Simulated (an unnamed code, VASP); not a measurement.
# CdTe in two plane-wave programs, part 2 of 2

Aim: how closely do two programs agree when they are given the same cell, functional and k mesh? The cell is taken from a series of VASP runs on this material, whose earlier steps may have relaxed, scaled or displaced it; both programs get it as it stands.

VASP 6.6.1 and the unnamed code.

So far: Set-up; VASP: zone-centre phonons, PBEsol with D3(BJ); the unnamed code: zone-centre phonons, PBEsol with D3(BJ).

### 4. Comparison

Known differences besides the potentials themselves: the data sets hold 36 valence electrons in the unnamed code (default PAW (the set named soft_2) files) and 18 in VASP; the cutoff is 420 eV in the unnamed code and 450 eV in VASP; the unnamed code makes its cores anew for this functional, VASP keeps those of its PBE data sets; VASP leaves aspherical gradient terms in its spheres out (LASPH is not set), the unnamed code keeps them; the unnamed code takes the dispersion share of the force constants at frozen C6 weights, VASP differentiates the full forces; VASP uses finite displacements, the unnamed code perturbation theory. Total energies have different zeros and are not compared.

Both answers:

| quantity | unnamed code | VASP | difference |
| --- | --- | --- | --- |
| optical mode 1 to 3 (cm⁻¹) | 149.9 | 151.7 | -1.19 % |

Modes are paired by rising frequency and degeneracy, not by their patterns, so a pair may still set unlike modes beside each other.

### 5. VASP: relaxation of cell and atoms, HSE06

The relaxed volume is the usual yardstick between codes: its relative difference is about their pressure difference at one cell divided by the bulk modulus. The cell compared in this pair holds 70.73 Å³, against 66.02 Å³ for the pair before.

The run reads the wave functions of an earlier VASP run, which isn't shown here.

INCAR

```
SYSTEM = CdTe
PREC = Accurate
ENCUT = 450
EDIFF = 1E-07
NELM = 100
ISMEAR = 0
SIGMA = 0.03
LREAL = .FALSE.
ALGO = Normal
LHFCALC = .TRUE.
AEXX = 0.25
GGA = PE
HFSCREEN = 0.2
LASPH = .TRUE.
NBANDS = 15
PRECFOCK = Fast
LORBIT = 11
LWAVE = .FALSE.
LCHARG = .FALSE.
KPAR = 2
IBRION = 2
NSW = 50
ISIF = 3
EDIFFG = -0.002
```

POSCAR

```
CdTe
1.0
    0.0000000000      3.2824287146      3.2824287146
    3.2824287146      0.0000000000      3.2824287146
    3.2824287146      3.2824287146      0.0000000000
Te Cd
1 1
Direct
    0.7500000000      0.7500000000      0.7500000000
    0.0000000000      0.0000000000      0.0000000000
```

KPOINTS

```
Automatic mesh
0
Gamma
4 4 4
0 0 0
```

PAW data sets: Te and Cd (PBE family, release 64).

Launch:

```sh
> mpirun -np 2 vasp_std
```

Numbers of over 12 decimals in the logs are rounded to 6 here.

The log of the run:

```text
[banner, memory and clock lines left out]
running    2 mpi-ranks, on    1 nodes
[...]
LDA part: xc-table for (Slater+PW92), standard interpolation
 found WAVECAR, reading the header
 POSCAR, INCAR and KPOINTS ok, starting setup
[...]
reading WAVECAR
 the WAVECAR file was read successfully
 initial charge from wavefunction
 entering main loop
       N       E                     dE             d eps       ncg     rms          rms(c)
DAV:   1    -0.601078976190E+01   -0.60108E+01   -0.13481E+00   240   0.977E+00    0.949E+00
DAV:   2    -0.601495285953E+01   -0.41631E-02   -0.72014E-02   268   0.320E+00    0.625E+00
DAV:   3    -0.601258586453E+01    0.23670E-02   -0.72513E-03   282   0.100E+00    0.384E+00
DAV:   4    -0.601207228771E+01    0.51358E-03   -0.86794E-04   275   0.269E-01    0.230E+00
[...]
DAV:  13    -0.601195445791E+01   -0.32725E-06   -0.39471E-08   197   0.134E-03    0.221E-02
DAV:  14    -0.601195459116E+01   -0.13325E-06   -0.20861E-08   197   0.996E-04    0.131E-02
[...]
DAV:   8    -0.601196549091E+01    0.21277E-06   -0.26441E-08   148   0.167E-03    0.517E-03
DAV:   9    -0.601196539238E+01    0.98530E-07   -0.11472E-08   120   0.111E-03
   2 F= -.60119654E+01 E0= -.60119654E+01  d E =-.107422E-04
 trial-energy change:   -0.000011  1 .order   -0.000012   -0.000034    0.000010
 step:   0.7414(harm=  0.7722)  dis= 0.00000  next Energy=    -6.011967 (dE=-0.121E-04)
[...]
N       E                     dE             d eps       ncg     rms          rms(c)
DAV:   1    -0.601198741787E+01   -0.21927E-04   -0.49378E-04   247   0.273E-01    0.350E-02
DAV:   2    -0.601197048790E+01    0.16930E-04   -0.20262E-05   240   0.759E-02    0.129E-02
DAV:   3    -0.601196656940E+01    0.39185E-05   -0.96415E-06   275   0.385E-02    0.104E-02
DAV:   4    -0.601196639063E+01    0.17877E-06   -0.14156E-06   261   0.100E-02    0.780E-03
DAV:   5    -0.601196652261E+01   -0.13197E-06   -0.15571E-07   148   0.244E-03    0.484E-03
DAV:   6    -0.601196663556E+01   -0.11296E-06   -0.34902E-08   120   0.134E-03    0.304E-03
DAV:   7    -0.601196670486E+01   -0.69293E-07   -0.71726E-09   120   0.831E-04
   3 F= -.60119667E+01 E0= -.60119667E+01  d E =-.120546E-04
[...]
reached required accuracy - stopping structural energy minimisation
```

Parts of OUTCAR (step 5):

```text
  Total        0.0005995      0.0005995      0.0005995     -0.0000000     -0.0000000      0.0000000
  in kB        0.0135635      0.0135635      0.0135635     -0.0000000     -0.0000000      0.0000000
  external PRESSURE =       0.0135635 kB  Pullay stress =       0.0000000 kB

 POSITION                                       TOTAL-FORCE (eV/Angst)
 -----------------------------------------------------------------------------------
      4.92555      4.92555      4.92555         0.000000      0.000000      0.000000
      0.00000      0.00000      0.00000        -0.000000     -0.000000     -0.000000
 -----------------------------------------------------------------------------------
    total drift:                               -0.000000      0.000001      0.000000

  FREE ENERGIE OF THE ION-ELECTRON SYSTEM (eV)
  ---------------------------------------------------
  free  energy   TOTEN  =        -6.0119667049 eV

  energy  without entropy=       -6.0119667048  energy(sigma->0) =       -6.01196670

 reached required accuracy - stopping structural energy minimisation

[... 3 further parts left out ...]
[key lines of the parts left out:]
E-fermi :   1.6174
```

### 6. The unnamed code: relaxation of cell and atoms, HSE06

The same cell, functional, mesh and smearing now go to the unnamed code, which takes its cutoff from its data sets.

The cell is taken from a series of VASP runs on this material, whose earlier steps may have relaxed, scaled or displaced it; both programs get it as it stands.

input.yaml

```yaml
crystal:
  lattice:
    - [0.0, 3.2824287146, 3.2824287146]
    - [3.2824287146, 0.0, 3.2824287146]
    - [3.2824287146, 3.2824287146, 0.0]
  atoms:
    - { symbol: Te, position: [0.75, 0.75, 0.75] }
    - { symbol: Cd, position: [0.0, 0.0, 0.0] }
hamiltonian:
  xc: { exchange: pbe, correlation: pbe, exx: { coeff: 0.25, omega: 0.2 } }
  pseudopotentials: { kind: paw }
kpoints:
  mp_grid: { grid: [4, 4, 4] }
scf:
  occupations: { method: gaussian, width: 0.03 }
relax:
  f_tol: 0.01
  max_steps: 60
  cell: { stress_tol: 0.05 }
output:
  forces: true
  stress: true
```

Launch:

```sh
> dft run input.yaml --threads 4 --pin off --max-ram 9216MiB --backend cpu --events-out ev --progress --plain --runs-dir out
```

The log of the run:

```text
[...]
Crystal: 2 atoms, lattice volume = 70.732 Å³
Basis set: ecut = 420 eV, 1411 PW (Γ), exchange–correlation on 64×64×64 points (8 copies of the dense FFT grid, shifted against one another)
Bands: 22, of which v1, the nominal top of the filled ones, is band 18 counted from 1 (17 counted from 0)
Symmetry: 24 space group operations
[...]
k-points: 8 of 64 (time reversal used)
[...]
--- Relaxed structure (3 steps of the walk, 3 accepted, 1 SCFs on fresh bases) ---
  F+E_penalty+E_count = -15243.59800829 eV   max|allowed force component| = 3.600e-17 eV/Å   (the final SCF, on the basis selected at the relaxed cell)
  cell:  # Å, volume = 70.9868 Å³
    - [0, 3.286366, 3.286366]
    - [3.286366, 0, 3.286366]
    - [3.286366, 3.286366, 0]
  atoms:
    - { symbol: Te, position: [0.750000, 0.750000, 0.750000] }
    - { symbol: Cd, position: [0, 0, 0] }
[key lines of the parts left out:]
Free energy (F): -15243.598008 eV
Fermi energy:    7.158808 eV
P = ⅓ Tr σ = -0.0008 GPa (-0.008 kbar)
```

It took 26 s on 4 threads of Arm Neoverse V1, shared host; peak memory 0.96 GiB.

### 7. Comparison

What differs besides the data sets and the points named for the pairs above, as far as they apply: exact exchange at q = 0 is treated differently, which shows on coarse meshes; VASP keeps PBE cores, the unnamed code makes them for the functional; both relaxations stop at a tolerance, which leaves soft axes loose, and VASP keeps its plane-wave basis; the unnamed code adds a Pulay correction to the stress that steers its cell, VASP none; VASP takes a coarser grid for exact exchange (PRECFOCK = Fast). Total energies have different zeros and are not compared.

Both answers:

```
                                         quantity  unnamed  VASP  difference
                                      volume (Å³)   70.99  70.81     +0.24 %
edge a after relaxation, in the typed setting (Å)   4.648  4.644     +0.08 %
```

The walks stopped with 0.00 GPa left in the unnamed code and 0.00 GPa in VASP; each walk ends within a tolerance, so the volume difference is uncertain by about these residues over the bulk modulus, most in soft cells.

### 8. What came out

| Property | Result |
| --- | --- |
| r.m.s. difference of the optical zone-centre modes, each program's sorted by frequency (zone-centre phonons, PBEsol with D3(BJ)) | 1.8 cm⁻¹ |
| difference in optical mode 1 to 3 (zone-centre phonons, PBEsol with D3(BJ)) | -1.2 % |
| difference in volume (relaxation of cell and atoms, HSE06) | 0.24 % |

What this shows: The difference in volume is 0.24 % (relaxation of cell and atoms, HSE06), within the 1.2 % picked in this series as the mark of a large difference, as far as the stopping tolerances let one tell. Among the rows given in per cent, the largest difference of the zone-centre phonons, PBEsol with D3(BJ) pair is in optical mode 1 to 3, -1.2 %. How closely two codes agree says nothing of how well the functional describes the real material.

[Lines on the potential files, build, host, timing and source positions are cut from VASP's logs without a mark.]

[Logs are printed without paths, hosts, clocks, repeated set-up lines and the standing remarks that a program may print on its own settings, such as how far it seeks lower states.]

[Hosts, paths, dates, database ids (printed as entryN), source tags and the programs' standing remarks are cut or masked in the printed files.]
